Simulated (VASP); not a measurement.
# ScPd (Cmmm) in VASP: single point with PBEsol

Aim: the single point of ScPd with PBEsol.

All numbers are computed with VASP 6.6.1; they aren't measurements. Logs are shortened: lines on timing, memory, paths and dates and some standing lists are left out, and cuts for length are marked.

### 1 The cell of the first run

It takes space group Cmmm (No. 65, orthorhombic). The conventional cell has a = 4.550 Å, b = 4.736 Å, c = 3.283 Å, α = 90.00°, β = 90.00°, γ = 90.00°. Sc (site symmetry mmm) has 8 Pd at 2.81 to 2.88 Å and 6 Sc at 3.28 Å within 3.7 Å. Within 3.7 Å of Pd (site symmetry mmm) lie 8 Sc at 2.81 to 2.88 Å and 6 Pd at 3.28 Å.

### 2 Single point, PBEsol (strain -0.0400 x Voigt [0, 0, 0, 1, 0, 0])

The input, INCAR:

```
SYSTEM = ScPd
  PREC = Accurate
  ENCUT = 520
  EDIFF = 1E-6
  ISMEAR = 0
  SIGMA = 0.15
  LREAL = .FALSE.
  LASPH = .TRUE.
  NELM = 60
  ALGO = Fast
  ISIF = 2
  LWAVE = .FALSE.
  LCHARG = .FALSE.
  GGA = PS
  NBANDS = 18
```

The input, KPOINTS:

```
Automatic mesh
0
G
  14 14 14
  0 0 0
```

The input, POSCAR:

```
ScPd
1.0
    3.2830000000      0.0000000000      0.0000000000
    0.0000000000      3.2830000000     -0.0656600000
    0.0000000000     -0.0656600000      3.2830000000
Sc Pd
1 1
Direct
    0.5000000000      0.5000000000      0.5000000000
    0.0000000000      0.0000000000      0.0000000000
```

Potentials or basis: VASP PAW PBE potentials, release 64 (Sc_sv, Pd).

Launch:

```console
$ cat potpaw_PBE.64/Sc_sv/POTCAR potpaw_PBE.64/Pd/POTCAR > POTCAR
$ mpirun -np 1 vasp_std > vasp.out
```

OUTCAR:

```text
SYSTEM = ScPd
   PREC = Accurate
   ENCUT = 520
   EDIFF = 1E-6
   ISMEAR = 0
   LREAL = .FALSE.
   LASPH = .TRUE.
   NELM = 60
   ISIF = 2
   GGA = PS

 ion  position               nearest neighbor table
   1  0.500  0.500  0.500-   2 2.81   2 2.81   2 2.81   2 2.81   2 2.88   2 2.88   2 2.88   2 2.88

   2  0.000  0.000  0.000-   1 2.81   1 2.81   1 2.81   1 2.81   1 2.88   1 2.88   1 2.88   1 2.88

  LATTYP: Found a base centered orthorhombic cell.
 ALAT       =     4.5500058628
 B/A-ratio  =     1.0408163265
 C/A-ratio  =     0.7215375318

  Lattice vectors:

 A1 = (   0.0000000000,   3.2830000000,  -0.0656600000)
 A2 = (   0.0000000000,  -0.0656600000,   3.2830000000)
 A3 = (   3.2830000000,   0.0000000000,   0.0000000000)

Analysis of symmetry for initial positions (statically):
=====================================================================
 Subroutine PRICEL returns:
 Original cell was already a primitive cell.

 Routine SETGRP: Setting up the symmetry group for a
 base centered orthorhombic supercell.

 Subroutine GETGRP returns: Found  8 space group operations
 (whereof  8 operations were pure point group operations)
 out of a pool of  8 trial point group operations.

The static configuration has the point symmetry D_2h.

Analysis of symmetry for dynamics (positions and initial velocities):
=====================================================================
 Subroutine PRICEL returns:
 Original cell was already a primitive cell.

 Routine SETGRP: Setting up the symmetry group for a
 base centered orthorhombic supercell.

 Subroutine GETGRP returns: Found  8 space group operations
 (whereof  8 operations were pure point group operations)
 out of a pool of  8 trial point group operations.

The dynamic configuration has the point symmetry D_2h.

 Subroutine INISYM returns: Found  8 space group operations
 (whereof  8 operations are pure point group operations),
 and found     1 'primitive' translations

----------------------------------------------------------------------------------------

                                     Primitive cell

  volume of cell :      35.3703

  direct lattice vectors                    reciprocal lattice vectors
     3.283000000  0.000000000  0.000000000     0.304599452  0.000000000  0.000000000
     0.000000000  3.283000000 -0.065660000     0.000000000  0.304721340  0.006094427
     0.000000000 -0.065660000  3.283000000     0.000000000  0.006094427  0.304721340

  length of vectors
     3.283000000  3.283656534  3.283656534     0.304599452  0.304782278  0.304782278

  position of ions in fractional coordinates (direct lattice)
     0.500000000  0.500000000  0.500000000
     0.000000000  0.000000000  0.000000000

  ion indices of the primitive-cell ions
   primitive index   ion index
                 1           1
                 2           2

----------------------------------------------------------------------------------------

 KPOINTS: Automatic mesh

Automatic generation of k-mesh.
 Grid dimensions read from file:
 generate k-points for:   14   14   14

 Generating k-lattice:

  Cartesian coordinates                     Fractional coordinates (reciprocal lattice)
     0.021757104  0.000000000  0.000000000     0.071428571  0.000000000  0.000000000
     0.000000000  0.021765810  0.000435316     0.000000000  0.071428571  0.000000000
     0.000000000  0.000435316  0.021765810     0.000000000  0.000000000  0.071428571

  Length of vectors
     0.021757104  0.021770163  0.021770163

  Shift w.r.t. Gamma in fractional coordinates (k-lattice)
     0.000000000  0.000000000  0.000000000

 Subroutine IBZKPT returns following result:
 ===========================================

 Found    456 irreducible k-points:

 Following reciprocal coordinates:
            Coordinates               Weight
  0.000000  0.000000  0.000000      1.000000
  0.071429  0.000000  0.000000      2.000000
  0.142857  0.000000  0.000000      2.000000
  0.214286  0.000000  0.000000      2.000000
  0.285714  0.000000  0.000000      2.000000
  0.357143  0.000000  0.000000      2.000000
[... 16 lines left out ...]
  0.428571  0.142857  0.000000      8.000000
  0.500000  0.142857  0.000000      4.000000
 [... further k-points ...]
   k-points           NKPTS =    456   k-points in BZ     NKDIM =    456   number of bands    NBANDS=     18
   number of dos      NEDOS =    301   number of ions     NIONS =      2
   total plane-waves  NPLWV =  13824
   dimension x,y,z NGX =    24 NGY =   24 NGZ =   24
   dimension x,y,z NGXF=    48 NGYF=   48 NGZF=   48
   ions per type =               1   1
   NGX,Y,Z   is equivalent  to a cutoff of  12.15, 12.15, 12.15 a.u.
   NGXF,Y,Z  is equivalent  to a cutoff of  24.31, 24.30, 24.30 a.u.
 SYSTEM =  ScPd
   PREC   = accura    normal or accurate (medium, high low for compatibility)
   ISTART =      0    job   : 0-new  1-cont  2-samecut
   ICHARG =      2    charge: 1-file 2-atom 10-const
   ISPIN  =      1    spin polarized calculation?
   LNONCOLLINEAR =      F non collinear calculations
   LSORBIT =      F    spin-orbit coupling
   LASPH  =      T    aspherical Exc in radial PAW
   ENCUT  =  520.0 eV  38.22 Ry    6.18 a.u.   6.10  6.11  6.11*2*pi/ulx,y,z
   NELM   =     60;   NELMIN=  2; NELMDL= -5     # of ELM steps
   EDIFF  = 0.1E-05   stopping-criterion for ELM
   LREAL  =      F    real-space projection
   EDIFFG = 0.1E-04   stopping-criterion for IOM
   NSW    =      0    number of steps for IOM
   IBRION =     -1    ionic relax: 0-MD 1-quasi-New 2-CG
   NFREE  =      0    steps in history (QN), initial steepest desc. (CG)
   ISIF   =      2    stress and relaxation
   ISYM   =      2    0-nonsym 1-usesym 2-fastsym
   POTIM  = 0.5000    time-step for ionic-motion
   TEBEG  =    0.0;   TEEND  =   0.0 temperature during run
   PSTRESS=    0.0 pullay stress
   NELECT =      21.0000    total number of electrons
   NUPDOWN=      -1.0000    fix difference up-down
   EMIN   =  10.00;   EMAX   =-10.00  energy-range for DOS
   EFERMI =   0.00;   METHOD = LEGACY
   ISMEAR =     0;   SIGMA  =   0.15  broadening in eV -4-tet -1-fermi 0-gaus
   EFERMI_NEDOS =   21; number of points for ismear=-14 and -15
   IALGO  =     68    algorithm
   IMIX   =      4    mixing-type and parameters
     AMIX     =   0.40;   BMIX     =  1.00
     AMIX_MAG =   1.60;   BMIX_MAG =  1.00
  volume/ion in A,a.u.               =      17.69       119.35
  Fermi-wavevector in a.u.,A,eV,Ry     =   1.375947  2.600162 25.758951  1.893229
  Thomas-Fermi vector in A             =   2.501236
   LORBIT       =      0    0 simple, 1 ext, 2 COOP (PROOUT), +10 PAW based schemes
   GGA     = PS    functional components
   LHFCALC =     F    Hartree Fock is set to
   AEXX    =    0.0000 exact exchange contribution
   IVDW    =     0    specifies the selected vdW correction
   LEPSILON=     F    determine dielectric tensor
   LRPA    =     F    only Hartree local field effects (RPA)
 non-spin polarized calculation
 RMM-DIIS sequential band-by-band and
 Gauss-broadening in eV      SIGMA  =   0.15
  energy-cutoff  :      520.00
  volume of cell :       35.37
 maximum number of plane-waves:       969
   NGX = 13   NGY = 13   NGZ = 13

 number of electron      21.0000002 magnetization

 Free energy of the ion-electron system (eV)
  ---------------------------------------------------
  ext. energy  EPLUGINS =         0.00000000
  ---------------------------------------------------
  free energy    TOTEN  =       -14.34934906 eV

  energy without entropy =      -14.33780674  energy(sigma->0) =      -14.34357790

 E-fermi :   7.3197     XC(G=0): -11.8662

 val. band max:        7.3120077585   @ k =   0.0000   0.5000   0.0000
 cond. band min:       7.3253694076   @ k =   0.2143  -0.4286   0.4286
 fundamental gap:      0.0133616491
 Fermi energy:         7.3197375029

 k-point     1 :       0.0000    0.0000    0.0000
  band No.  band energies     occupation
      1     -42.3285      2.00000
      2     -20.9480      2.00000
      3     -20.9451      2.00000
      4     -20.9407      2.00000
      5       0.4953      2.00000
      6       2.5868      2.00000
[... 10 lines left out ...]
     17      14.8867      0.00000
     18      14.9583      0.00000

 k-point     2 :       0.0714    0.0000    0.0000
  band No.  band energies     occupation
      1     -42.3275      2.00000
      2     -20.9564      2.00000
      3     -20.9474      2.00000
      4     -20.9400      2.00000
      5       0.5840      2.00000
      6       2.6282      2.00000
[... 10 lines left out ...]
     17      15.0918      0.00000
     18      15.2312      0.00000

 k-point     3 :       0.1429    0.0000    0.0000
  band No.  band energies     occupation
      1     -42.3246      2.00000
      2     -20.9879      2.00000
      3     -20.9458      2.00000
      4     -20.9379      2.00000
      5       0.8440      2.00000
      6       2.7134      2.00000
[... 10 lines left out ...]
     17      15.7461      0.00000
     18      15.9437      0.00000

 k-point     4 :       0.2143    0.0000    0.0000
  band No.  band energies     occupation
      1     -42.3204      2.00000
      2     -21.0331      2.00000
      3     -20.9435      2.00000
      4     -20.9349      2.00000
      5       1.2548      2.00000
      6       2.8442      2.00000
[... 10 lines left out ...]
     17      16.6683      0.00000
     18      16.9265      0.00000

 k-point     5 :       0.2857    0.0000    0.0000
  band No.  band energies     occupation
      1     -42.3158      2.00000
      2     -21.0828      2.00000
      3     -20.9410      2.00000
      4     -20.9315      2.00000
      5       1.7723      2.00000
      6       3.0020      2.00000
[... 10 lines left out ...]
     17      17.7610      0.00000
     18      18.0707      0.00000

 k-point     6 :       0.3571    0.0000    0.0000
  band No.  band energies     occupation
      1     -42.3116      2.00000
      2     -21.1273      2.00000
      3     -20.9387      2.00000
      4     -20.9285      2.00000
      5       2.3045      2.00000
      6       3.1586      2.00000
[... 10 lines left out ...]
     17      18.9634      0.00000
     18      19.3107      0.00000

 k-point     7 :       0.4286    0.0000    0.0000
  band No.  band energies     occupation
      1     -42.3087      2.00000
      2     -21.1578      2.00000
      3     -20.9370      2.00000
      4     -20.9264      2.00000
      5       2.6964      2.00000
      6       3.2771      2.00000
[... 10 lines left out ...]
     17      20.2750      0.00000
     18      20.5994      0.00000

 k-point     8 :       0.5000    0.0000    0.0000
  band No.  band energies     occupation
      1     -42.3076      2.00000
      2     -21.1686      2.00000
      3     -20.9365      2.00000
      4     -20.9257      2.00000
      5       2.8326      2.00000
      6       3.3218      2.00000
[... 10 lines left out ...]
     17      21.4192      0.00000
     18      21.4851      0.00000
[... 229 lines left out ...]
     17      14.8263      0.00000
     18      16.5279      0.00000

 k-point    20 :       0.2143    0.1429    0.0000
  band No.  band energies     occupation
      1     -42.3167      2.00000
      2     -21.0292      2.00000
      3     -20.9798      2.00000
      4     -20.9358      2.00000
      5       1.5468      2.00000
      6       2.9568      2.00000
[... 10 lines left out ...]
     17      15.3917      0.00000
     18      17.3033      0.00000

 k-point    21 :       0.2857    0.1429    0.0000
  band No.  band energies     occupation
      1     -42.3122      2.00000
      2     -21.0776      2.00000
      3     -20.9761      2.00000
      4     -20.9324      2.00000
      5       2.0061      2.00000
      6       3.0913      2.00000
[... 10 lines left out ...]
     17      16.2426      0.00000
     18      18.2721      0.00000

 k-point    22 :       0.3571    0.1429    0.0000
  band No.  band energies     occupation
      1     -42.3081      2.00000
      2     -21.1210      2.00000
      3     -20.9726      2.00000
      4     -20.9293      2.00000
      5       2.4588      2.00000
      6       3.2269      2.00000
[... 10 lines left out ...]
     17      17.1271      0.00000
     18      19.3712      0.00000

 k-point    23 :       0.4286    0.1429    0.0000
  band No.  band energies     occupation
      1     -42.3053      2.00000
      2     -21.1508      2.00000
      3     -20.9702      2.00000
      4     -20.9272      2.00000
      5       2.7919      2.00000
      6       3.3489      2.00000
[... 10 lines left out ...]
     17      17.9722      0.00000
     18      19.9954      0.00000

 k-point    24 :       0.5000    0.1429    0.0000
  band No.  band energies     occupation
      1     -42.3043      2.00000
      2     -21.1614      2.00000
      3     -20.9694      2.00000
      4     -20.9265      2.00000
      5       2.9156      2.00000
      6       3.4429      2.00000
[... 10 lines left out ...]
     17      18.5124      0.00000
     18      19.4435      0.00000

 [... further k-points ...]

------------------------ aborting loop because EDIFF is reached ----------------------------------------

  FORCE on cell =-STRESS in cart. coord.  units (eV):
  Direction    XX          YY          ZZ          XY          YZ          ZX
  --------------------------------------------------------------------------------------
  -------------------------------------------------------------------------------------
  Total       -0.3307925     -0.3410322     -0.3410322      0.0000000      0.4213962      0.0000000
  in kB      -14.9839865    -15.4478143    -15.4478143      0.0000000     19.0880835      0.0000000
  external PRESSURE =     -15.2932050 kB  Pullay stress =       0.0000000 kB

 VOLUME and BASIS-vectors are now :
 -----------------------------------------------------------------------------
  energy-cutoff  :      520.00
  volume of cell :       35.37
      direct lattice vectors                 reciprocal lattice vectors
     3.283000000  0.000000000  0.000000000     0.304599452  0.000000000  0.000000000
     0.000000000  3.283000000 -0.065660000     0.000000000  0.304721340  0.006094427
     0.000000000 -0.065660000  3.283000000     0.000000000  0.006094427  0.304721340

 POSITION                                       TOTAL-FORCE (eV/Angst)
 -----------------------------------------------------------------------------------
      1.64150      1.60867      1.60867         0.000000     -0.000000     -0.000000
      0.00000      0.00000      0.00000         0.000000      0.000000      0.000000
 -----------------------------------------------------------------------------------
    total drift:                                0.000000      0.000000     -0.000000

  FREE ENERGIE OF THE ION-ELECTRON SYSTEM (eV)
  ---------------------------------------------------
  free  energy   TOTEN  =       -14.3493490622 eV

  energy  without entropy=      -14.3378067400  energy(sigma->0) =      -14.34357790
```

Run time: 2.8 min. Hardware: 1 thread of Intel Xeon Platinum 8259CL at 2.50GHz (Skylake/Cascade Lake), shared host; peak memory 0.39 GiB.

Results:

| Item | Value |
| --- | --- |
| Free energy | -14.3493 eV |
| Pressure | -1.5 GPa |
| Band gap on the k mesh | zero (an odd number of electrons rules out a gap without spin polarisation) |

Levels at points of the mesh, in eV from the Fermi level:
| k point | band 8 | band 9 | band 10 | band 11 | band 12 | band 13 |
| --- | --- | --- | --- | --- | --- | --- |
| (0.00, 0.00, 0.00) | -3.00 | -2.89 | -2.78 | 1.16 | 1.16 | 3.18 |
| (0.50, 0.00, 0.00) | -3.14 | -3.07 | -2.61 | -0.74 | 0.01 | 1.26 |
| (0.00, 0.50, 0.00) | -3.17 | -3.06 | -2.60 | -0.74 | -0.01 | 1.31 |
| (0.50, 0.50, 0.00) | -3.67 | -2.00 | -0.58 | 0.60 | 0.60 | 1.63 |
| (0.00, 0.50, 0.50) | -3.61 | -2.01 | -0.58 | 0.33 | 0.88 | 1.64 |
| (0.50, 0.50, 0.50) | -1.97 | -1.97 | -1.25 | -1.15 | -1.05 | 3.65 |

Caveat: the cell differs from its parent crystal (strain -0.0400 x Voigt [0, 0, 0, 1, 0, 0]); the PAW data sets were made with another functional, which shifts forces and pressure a little.
